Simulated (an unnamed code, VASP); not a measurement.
# Cross-check of Zr (Zirconium) between VASP and the unnamed code

Aim: how closely do two programs agree when they are given the same cell, functional and k mesh? The cell is taken from a series of runs on this material, whose earlier steps may have relaxed, scaled, displaced or heated it; both programs get it as it stands.

Calculated with the unnamed code; plane waves, with VASP 6.6.1 beside it; PBE.

### Step 1. The starting structure

The structure is hexagonal, space group P6_3/mmc (No. 194). The conventional cell has a = 3.233 Å, b = 3.233 Å, c = 5.169 Å, α = 90.00°, β = 90.00°, γ = 120.00°. Zr has 12 Zr at 3.19 to 3.23 Å nearest.

### Step 2. The unnamed code: zone-centre phonons, PBE

The unnamed code runs on its PAW soft_1 files.

Second derivatives magnify differences that forces hide, and they need a tight electronic threshold.

Contents of input.yaml:

```yaml
crystal:
  lattice:
    - [3.2326310705, 0.0, 0.0]
    - [-1.6163155353, 2.7995406282, 0.0]
    - [0.0, 0.0, 5.1691951412]
  atoms:
    - { symbol: Zr, position: [0.3333333333, 0.6666666667, 0.25] }
    - { symbol: Zr, position: [0.6666666667, 0.3333333333, 0.75] }
kpoints:
  mp_grid: { grid: [18, 18, 10] }
hamiltonian:
  xc: pbe
  pseudopotentials: { kind: paw, paw: { folder: soft_1 } }
scf:
  occupations: { method: methfessel_paxton, width: 0.2 }
output:
  eigenvalues: true
phonons:
  method: dfpt
```

Launch:

```
dft run input.yaml --threads 4 --pin off --max-ram 15360MiB --backend cpu --events-out ev --progress --plain --runs-dir out
```

Numbers of over 12 decimals in the logs are rounded to 6 here.

The log of the run:

```text
zone centre: on kpoints.mp_grid the ground state, and the responses unless they are solved on pairs of k-points, stand on 546 of the mesh's 3240 k-points, reduced under 4 symmetry operations, with k and −k counted as one. Each operation leaves every solved displacement unchanged or reverses it
Engine: dft, aarch64-unknown-linux-gnu
Pseudopotentials: kind: paw
Pseudopotential: Zr, paw, valence charge 12, recommended cutoff 420 eV (normal), soft_1/Zr.paw
Functional definition: PBE
  parameter kappa = 0.804
  parameter beta = 0.066725
  exchange = pbe_x(kappa = kappa, mu = beta*pi^2/3)
  correlation = pbe_c(beta = beta)
Crystal: 2 atoms, lattice volume = 46.781 Å³
Basis set: ecut = 420 eV, 941 PW (Γ), exchange–correlation on 48×48×72 points (8 copies of the dense FFT grid, shifted against one another)
Bands: 16, of which v1, the nominal top of the filled ones, is band 12 counted from 1 (11 counted from 0)
Symmetry: 24 space group operations
k-points: 546 of 3240 (irreducible under 4 space group operations, time reversal used)
Non-local potential: Zr, projectors of the file, l = 0: 3, l = 1: 2, l = 2: 2, l = 3: 1
PAW form: soft (Blöchl's): semilocal exchange-correlation on the pseudo side does not see the compensation charge
PAW one-centre angular grid: Zr, 590 points (default); XC on 64 Gauss nodes
Initial density: superposition of atomic densities (chi_scale 0.1, normalization cell)
Initial wavefunctions: pseudopotential atomic-orbital guess
Functional: x = pbe(κ = 0.804, μ = 0.219515), c = pbe(β = 0.066725)
SCF iter   1: F=—  HF=-8367.889807 eV  |F-HF|=—  |Δ(HF+E_count)|=         —  Δρ=2.90e-2  dr2=5.08e-1  ethr=3.10e-3  ⟨swp⟩=5.1  Hψ=80045  notcnv=0
automatic band count: the SCF goes on with 20 bands, as 16 were too few: they end inside the smearing window of the response
preconditioner: auto → Kerker (q_TF=auto, 2.441 Å⁻¹)  [metal: Δε(μ)=0.015 eV  Ē_g=5.089 eV  σ=0.200 eV  W_gap=0.06  n_scr=10 (ndim 8)  ℏωp=15.4 eV  f_vac=0.000  D(μ)=1.82/eV (n_scr^D=22)]
SCF iter   2: F=—  HF=-8367.777705 eV  |F-HF|=—  |Δ(HF+E_count)|=   1.12e-1  S|Δr|=    0.00e0  Δρ=1.83e-2  dr2=1.96e-1  ethr=2.12e-3  ⟨swp⟩=1.8  Hψ=16852  notcnv=0  defer=192
SCF iter   3: F=—  HF=-8367.720338 eV  |F-HF|=—  |Δ(HF+E_count)|=   5.74e-2  S|Δr|=    0.00e0  Δρ=2.07e-3  dr2=1.28e-3  ethr=8.19e-4  ⟨swp⟩=3.0  Hψ=20026  notcnv=0  defer=192
SCF iter   4: F=—  HF=-8367.720418 eV  |F-HF|=—  |Δ(HF+E_count)|=   7.94e-5  S|Δr|=    0.00e0  Δρ=3.35e-4  dr2=3.89e-5  ethr=5.31e-6  ⟨swp⟩=2.0  Hψ=16585  notcnv=0  defer=192
SCF iter   5: F=—  HF=-8367.720425 eV  |F-HF|=—  |Δ(HF+E_count)|=   7.27e-6  S|Δr|=    0.00e0  Δρ=4.08e-5  dr2=5.22e-7  ethr=1.62e-7  ⟨swp⟩=2.0  Hψ=13079  notcnv=0  defer=192
SCF iter   6: F=—  HF=-8367.720424 eV  |F-HF|=—  |Δ(HF+E_count)|=   7.72e-7  S|Δr|=    0.00e0  Δρ=8.83e-6  dr2=2.54e-8  ethr=2.17e-9  ⟨swp⟩=2.9  Hψ=17392  notcnv=0  defer=617
SCF iter   7: F=—  HF=-8367.720424 eV  |F-HF|=—  |Δ(HF+E_count)|=   6.95e-9  S|Δr|=    0.00e0  Δρ=1.17e-6  dr2=4.74e-10  ethr=1.06e-10  ⟨swp⟩=1.1  Hψ=10420  notcnv=0  defer=617
SCF iter   8: F=—  HF=-8367.720424 eV  |F-HF|=—  |Δ(HF+E_count)|=  7.28e-11  S|Δr|=    0.00e0  Δρ=2.37e-7  dr2=1.37e-11  ethr=1.98e-12  ⟨swp⟩=2.3  Hψ=16501  notcnv=0  defer=618
SCF iter   9: F=-8367.720424 eV  HF=-8367.720424 eV  |F-HF|=3.64e-12  |Δ(HF+E_count)|=  9.09e-12  S|Δr|=    0.00e0  Δρ=3.02e-8  dr2=1.99e-13  ethr=1.00e-12  ⟨swp⟩=9.4  Hψ=43926  notcnv=0
SCF 1 converged in 9 iterations: F = -8367.720424 eV  dr2 = 1.99e-13
  greatest PAW one-centre occupation: 0.997 electrons in one spin orbital (limit 2), on the Zr atom at site 1 (counted from 0), in its partial waves of l = 0
DFPT response loops at Γ: preconditioner auto → Kerker (q_TF=auto, 2.441 Å⁻¹) (partly filled bands, converged f_vac=0.000); β = 1.00, the filter's whole step (`scf.mixing.beta` (0.50) is not read by the response loops under this deck's `scf.mixing.preconditioner`; to damp them name `kerker` or `kerker_dos`, under which they read `scf.mixing.beta`, and type it under 1.00, their step now; both keys bind the ground state too); Broyden in place of MSR1
SCF converged after 9 iterations
Stability not checked: this state was not tested for a lower state beside it, because cold or Methfessel-Paxton smearing, or corrected tetrahedra, fill the levels in a way that the test cannot read (fill_not_monotonic; see scf.lower_state_search)
Free energy (F): -8367.720424 eV
Harris-Foulkes:  -8367.720424 eV  (|F-HF|=3.64e-12)
Internal energy: -8367.722656 eV  (E = F + TS)
E sigma→0 (E₀):  -8367.720982 eV
Entropy (-TS):   0.002232 eV (1.116 meV/atom)
Fermi energy:    13.913381 eV
Step filling:    the computed levels leave a gap of 0.0000 eV = 0.0 smearing widths at the electron count; against every level under it full and every level over it empty, smearing changes F+E_penalty+E_count by +0.556 meV and its σ→0 estimate by -1.60e-3 meV
--- Per-component energies (eV) ---
  E_band       = -196.347263
  E_kinetic    = 630.954751
  E_local      = -1212.374766  (includes V_loc(G=0)·N_el)
  E_nonlocal   = 150.077529
  E_hartree    = 394.217452
  E_xc         = -308.941409
  E_vxc        = -365.010081  (∫ρ·V_xc dr)
  E_paw        = -5927.731388  (= ΣΔE_a)
  E_vpaw       = -188.429557  (= ΣTr[D̂ρ^β])
  E_aug_tail   = -0.000050  (compensation charges beyond the density's cutoff)
  E_ewald      = -2093.924773
  E_smearing   = 0.002232  (= −TS)
  E_closure    = -0.000000  (closes the sum)
  Σ components = -8367.720424   (vs F -8367.720424, Δ=0.00e0)
--- Band table (eV; the first three rows and the last of 546) ---
  k-point 0: bands = [... 8 lower, 8.2603, 10.8826, 14.7679, 14.7679, 14.8754, 15.0236, 15.4473, 15.4473, ... 4 higher]
  k-point 1: bands = [... 8 lower, 8.3435, 10.8765, 14.7221, 14.7221, 14.8106, 14.8658, 15.3843, 15.3843, ... 4 higher]
  k-point 2: bands = [... 8 lower, 8.5861, 10.8364, 14.4912, 14.6306, 14.6374, 14.6374, 15.2228, 15.2228, ... 4 higher]
  k-point 545: bands = [... 8 lower, 11.7452, 11.7452, 13.2508, 13.2508, 13.8747, 13.8747, 15.7440, 15.7440, ... 4 higher]
--- Phonons (Γ-DFPT): 2 representative perturbations + reference, on 546 of 3240 k-points (Σ response iterations 6) ---
  k mesh reduced under 4 symmetry operations, with k and −k counted as one. Each operation leaves every solved displacement unchanged or reverses it
  ASR residual: 2.226e-5 → 0.000e0 eV/Å²; symmetrization residual: 2.421e-10 eV/Å²
  ASR residual per site (eV/Å²): 2.23e-5 2.23e-5
  Γ frequencies (cm⁻¹): 0.00 0.00 0.00 75.34 75.34 148.21
  non-analytic LO–TO correction: not included (Born effective charges unavailable; polar crystals: no LO–TO splitting at Γ)
```

It took 31 s on 4 threads of Arm Neoverse V1, shared host; peak memory 1.4 GiB.

(Continued in part 2 of 2.)

[Lines on the potential files, build, host, timing and source positions are cut from VASP's logs without a mark.]

[Logs are printed without paths, hosts, clocks, repeated set-up lines and the standing remarks that a program may print on its own settings, such as how far it seeks lower states.]

[Hosts, paths, dates, database ids (printed as entryN), source tags and the programs' standing remarks are cut or masked in the printed files.]

[VASP runs that did not converge can be left out without a line of their own.]
